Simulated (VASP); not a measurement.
# TaAl3 (I4/mmm) in VASP: further runs, part 2 of 2

VASP 6.6.1. Earlier steps stand in the parts before.

## 3. Single point, PBEsol

This run uses another cell than the first one, of 15.36 Å³/atom, 1.026 times its volume.

INCAR

```
ALGO     = Normal         # electronic algorithm
EDIFF    = 1E-7           # SCF threshold, eV
ENCUT    = 520            # plane-wave cutoff, eV
GGA      = PS             # functional
ISIF     = 2              # what is computed and relaxed
ISMEAR   = 1              # smearing method
LASPH    = T              # aspherical terms in the spheres
LCHARG   = T              # write CHGCAR
LELF     = T              # ELF
LREAL    = F              # projectors in reciprocal space
LVHAR    = T            
LWAVE    = F              # write WAVECAR
NBANDS   = 18             # bands
NELM     = 80             # most SCF steps
PREC     = Accurate       # precision mode
SIGMA    = 0.1            # smearing width, eV
```

KPOINTS

```
k-points
0
Gamma
  8 8 8
```

POSCAR

```
TaAl3
1.0
   -1.9044597411      1.9044597411      4.2342151101
    1.9044597411     -1.9044597411      4.2342151101
    1.9044597411      1.9044597411     -4.2342151101
Ta Al
1 3
Direct
    0.5000000000      0.5000000000      0.0000000000
    0.0000000000      0.0000000000      0.0000000000
    0.7500000000      0.2500000000      0.5000000000
    0.2500000000      0.7500000000      0.5000000000
```

Potentials or basis: VASP PAW PBE potentials, release 64 (Ta_pv, Al).

On the command line:

```sh
> cat potpaw_PBE.64/Ta_pv/POTCAR potpaw_PBE.64/Al/POTCAR > POTCAR
> mpirun -np 1 vasp_std > vasp.out
```

OUTCAR:

```text
EDIFF = 1E-7
   ENCUT = 520
   GGA = PS
   ISIF = 2
   ISMEAR = 1
   LASPH = T
   LREAL = F
   NELM = 80
   PREC = Accurate

 ion  position               nearest neighbor table
   1  0.500  0.500  0.000-   2 2.69   2 2.69   2 2.69   2 2.69   4 2.85   4 2.85   3 2.85   3 2.85
                             4 2.85   3 2.85   4 2.85   3 2.85
   2  0.000  0.000  0.000-   1 2.69   1 2.69   1 2.69   1 2.69   3 2.85   3 2.85   4 2.85   4 2.85
                             4 2.85   3 2.85   4 2.85   3 2.85
   3  0.750  0.250  0.500-   4 2.69   4 2.69   4 2.69   4 2.69   1 2.85   1 2.85   2 2.85   2 2.85
                             2 2.85   1 2.85   2 2.85   1 2.85
   4  0.250  0.750  0.500-   3 2.69   3 2.69   3 2.69   3 2.69   2 2.85   2 2.85   1 2.85   1 2.85
                             2 2.85   1 2.85   2 2.85   1 2.85

  LATTYP: Found a body centered tetragonal cell.
 ALAT       =     3.8089194822
 C/A-ratio  =     2.2233156305

  Lattice vectors:

 A1 = (  -1.9044597411,   1.9044597411,   4.2342151101)
 A2 = (   1.9044597411,  -1.9044597411,   4.2342151101)
 A3 = (   1.9044597411,   1.9044597411,  -4.2342151101)

Analysis of symmetry for initial positions (statically):
=====================================================================
 Subroutine PRICEL returns:
 Original cell was already a primitive cell.

 Routine SETGRP: Setting up the symmetry group for a
 body centered tetragonal supercell.

 Subroutine GETGRP returns: Found 16 space group operations
 (whereof 16 operations were pure point group operations)
 out of a pool of 16 trial point group operations.

The static configuration has the point symmetry D_4h.

Analysis of symmetry for dynamics (positions and initial velocities):
=====================================================================
 Subroutine PRICEL returns:
 Original cell was already a primitive cell.

 Routine SETGRP: Setting up the symmetry group for a
 body centered tetragonal supercell.

 Subroutine GETGRP returns: Found 16 space group operations
 (whereof 16 operations were pure point group operations)
 out of a pool of 16 trial point group operations.

The dynamic configuration has the point symmetry D_4h.

 Subroutine INISYM returns: Found 16 space group operations
 (whereof 16 operations are pure point group operations),
 and found     1 'primitive' translations

----------------------------------------------------------------------------------------

                                     Primitive cell

  volume of cell :      61.4294

  direct lattice vectors                    reciprocal lattice vectors
    -1.904459741  1.904459741  4.234215110     0.000000000  0.262541649  0.118085640
     1.904459741 -1.904459741  4.234215110     0.262541649  0.000000000  0.118085640
     1.904459741  1.904459741 -4.234215110     0.262541649  0.262541649  0.000000000

  length of vectors
     5.018217952  5.018217952  5.018217952     0.287875556  0.287875556  0.371289960

  position of ions in fractional coordinates (direct lattice)
     0.500000000  0.500000000  0.000000000
     0.000000000  0.000000000  0.000000000
     0.750000000  0.250000000  0.500000000
     0.250000000  0.750000000  0.500000000

  ion indices of the primitive-cell ions
[... 23 lines left out ...]

  Shift w.r.t. Gamma in fractional coordinates (k-lattice)
     0.000000000  0.000000000  0.000000000

 Subroutine IBZKPT returns following result:
 ===========================================

 Found     59 irreducible k-points:

 Following reciprocal coordinates:
            Coordinates               Weight
  0.000000  0.000000  0.000000      1.000000
  0.125000  0.000000 -0.000000      8.000000
  0.250000  0.000000 -0.000000      8.000000
  0.375000  0.000000 -0.000000      8.000000
  0.500000  0.000000 -0.000000      4.000000
  0.125000  0.125000 -0.000000      8.000000
[... 16 lines left out ...]
  0.250000  0.125000  0.125000     16.000000
  0.375000  0.125000  0.125000      8.000000
 [... further k-points ...]
   k-points           NKPTS =     59   k-points in BZ     NKDIM =     59   number of bands    NBANDS=     18
   number of dos      NEDOS =    301   number of ions     NIONS =      4
   total plane-waves  NPLWV =  64000
   dimension x,y,z NGX =    40 NGY =   40 NGZ =   40
   dimension x,y,z NGXF=    80 NGYF=   80 NGZF=   80
   ions per type =               1   3
   NGX,Y,Z   is equivalent  to a cutoff of  13.25, 13.25, 13.25 a.u.
   NGXF,Y,Z  is equivalent  to a cutoff of  26.50, 26.50, 26.50 a.u.
 SYSTEM =  unknown system
   PREC   = accura    normal or accurate (medium, high low for compatibility)
   ISTART =      0    job   : 0-new  1-cont  2-samecut
   ICHARG =      2    charge: 1-file 2-atom 10-const
   ISPIN  =      1    spin polarized calculation?
   LNONCOLLINEAR =      F non collinear calculations
   LSORBIT =      F    spin-orbit coupling
   LASPH  =      T    aspherical Exc in radial PAW
   ENCUT  =  520.0 eV  38.22 Ry    6.18 a.u.   9.33  9.33  9.33*2*pi/ulx,y,z
   NELM   =     80;   NELMIN=  2; NELMDL= -5     # of ELM steps
   EDIFF  = 0.1E-06   stopping-criterion for ELM
   LREAL  =      F    real-space projection
   EDIFFG = 0.1E-05   stopping-criterion for IOM
   NSW    =      0    number of steps for IOM
   IBRION =     -1    ionic relax: 0-MD 1-quasi-New 2-CG
   NFREE  =      0    steps in history (QN), initial steepest desc. (CG)
   ISIF   =      2    stress and relaxation
   ISYM   =      2    0-nonsym 1-usesym 2-fastsym
   POTIM  = 0.5000    time-step for ionic-motion
   TEBEG  =    0.0;   TEEND  =   0.0 temperature during run
   PSTRESS=    0.0 pullay stress
   NELECT =      20.0000    total number of electrons
   NUPDOWN=      -1.0000    fix difference up-down
   EMIN   =  10.00;   EMAX   =-10.00  energy-range for DOS
   EFERMI =   0.00;   METHOD = LEGACY
   ISMEAR =     1;   SIGMA  =   0.10  broadening in eV -4-tet -1-fermi 0-gaus
   EFERMI_NEDOS =   21; number of points for ismear=-14 and -15
   IALGO  =     38    algorithm
   IMIX   =      4    mixing-type and parameters
     AMIX     =   0.40;   BMIX     =  1.00
     AMIX_MAG =   1.60;   BMIX_MAG =  1.00
  volume/ion in A,a.u.               =      15.36       103.64
  Fermi-wavevector in a.u.,A,eV,Ry     =   1.126227  2.128261 17.257461  1.268388
  Thomas-Fermi vector in A             =   2.262908
   LORBIT       =      0    0 simple, 1 ext, 2 COOP (PROOUT), +10 PAW based schemes
   GGA     = PS    functional components
   LHFCALC =     F    Hartree Fock is set to
   AEXX    =    0.0000 exact exchange contribution
   IVDW    =     0    specifies the selected vdW correction
   LEPSILON=     F    determine dielectric tensor
   LRPA    =     F    only Hartree local field effects (RPA)
 non-spin polarized calculation
 Methfessel and Paxton  Order N= 1 SIGMA  =   0.10
  energy-cutoff  :      520.00
  volume of cell :       61.43
 maximum number of plane-waves:      1667
 NGX is ok and might be reduce to    40
   NGX = 19   NGY = 19   NGZ = 19

 number of electron      20.0000001 magnetization

 Free energy of the ion-electron system (eV)
  ---------------------------------------------------
  ext. energy  EPLUGINS =         0.00000000
  ---------------------------------------------------
  free energy    TOTEN  =       -26.09302066 eV

  energy without entropy =      -26.09279265  energy(sigma->0) =      -26.09294466

 E-fermi :   8.2472     XC(G=0): -11.3107

 val. band max:        8.2457469324   @ k =  -0.3750   0.3750   0.3750
 cond. band min:       8.2664774235   @ k =  -0.3750   0.5000   0.3750
 fundamental gap:      0.0207304910
 Fermi energy:         8.2472064501

 k-point     1 :       0.0000    0.0000    0.0000
  band No.  band energies     occupation
      1     -25.9453      2.00000
      2     -25.9453      2.00000
      3     -25.7476      2.00000
      4      -2.8436      2.00000
      5       4.1578      2.00000
      6       5.1961      2.00000
[... 481 lines left out ...]
      5       0.9699      2.00000
      6       3.9717      2.00000
[... 10 lines left out ...]
     17      14.6239      0.00000
     18      16.1732      0.00000

 [... further k-points ...]
[... 5 lines left out ...]
  --------------------------------------------------------------------------------------
  -------------------------------------------------------------------------------------
  Total        0.8889907      0.8889907      0.7747779      0.0000000      0.0000000     -0.0000000
  in kB       23.1862912     23.1862912     20.2074406      0.0000000      0.0000000     -0.0000000
  external PRESSURE =      22.1933410 kB  Pullay stress =       0.0000000 kB

 VOLUME and BASIS-vectors are now :
 -----------------------------------------------------------------------------
  energy-cutoff  :      520.00
  volume of cell :       61.43
      direct lattice vectors                 reciprocal lattice vectors
    -1.904459741  1.904459741  4.234215110     0.000000000  0.262541649  0.118085640
     1.904459741 -1.904459741  4.234215110     0.262541649  0.000000000  0.118085640
     1.904459741  1.904459741 -4.234215110     0.262541649  0.262541649  0.000000000

 POSITION                                       TOTAL-FORCE (eV/Angst)
 -----------------------------------------------------------------------------------
      0.00000      0.00000      4.23422        -0.000000      0.000000     -0.000000
      0.00000      0.00000      0.00000        -0.000000      0.000000     -0.000000
      0.00000      1.90446      2.11711         0.000000     -0.000000     -0.000000
      1.90446      0.00000      2.11711        -0.000000      0.000000      0.000000
 -----------------------------------------------------------------------------------
    total drift:                               -0.000000     -0.000000      0.000000

  FREE ENERGIE OF THE ION-ELECTRON SYSTEM (eV)
  ---------------------------------------------------
  free  energy   TOTEN  =       -26.0930206641 eV

  energy  without entropy=      -26.0927926548  energy(sigma->0) =      -26.09294466
```

Run time: 87 s. Hardware: 1 thread of Intel Xeon Platinum 8259CL at 2.50GHz (Skylake/Cascade Lake), shared host; peak memory 0.27 GiB.

What came out:

- Free energy: -26.0930 eV
- Pressure: 2.2 GPa
- Band gap on the k mesh: zero (band 10 reaches 8.49 eV, above the bottom of band 11 at 8.04 eV)

Stress tensor (GPa, compression positive):
```
2.32 0.00 0.00
0.00 2.32 0.00
0.00 0.00 2.02
```

Caveat: the PAW data sets were made with another functional, which shifts forces and pressure a little; spin-orbit coupling is left out, which moves the levels of the heavy elements.
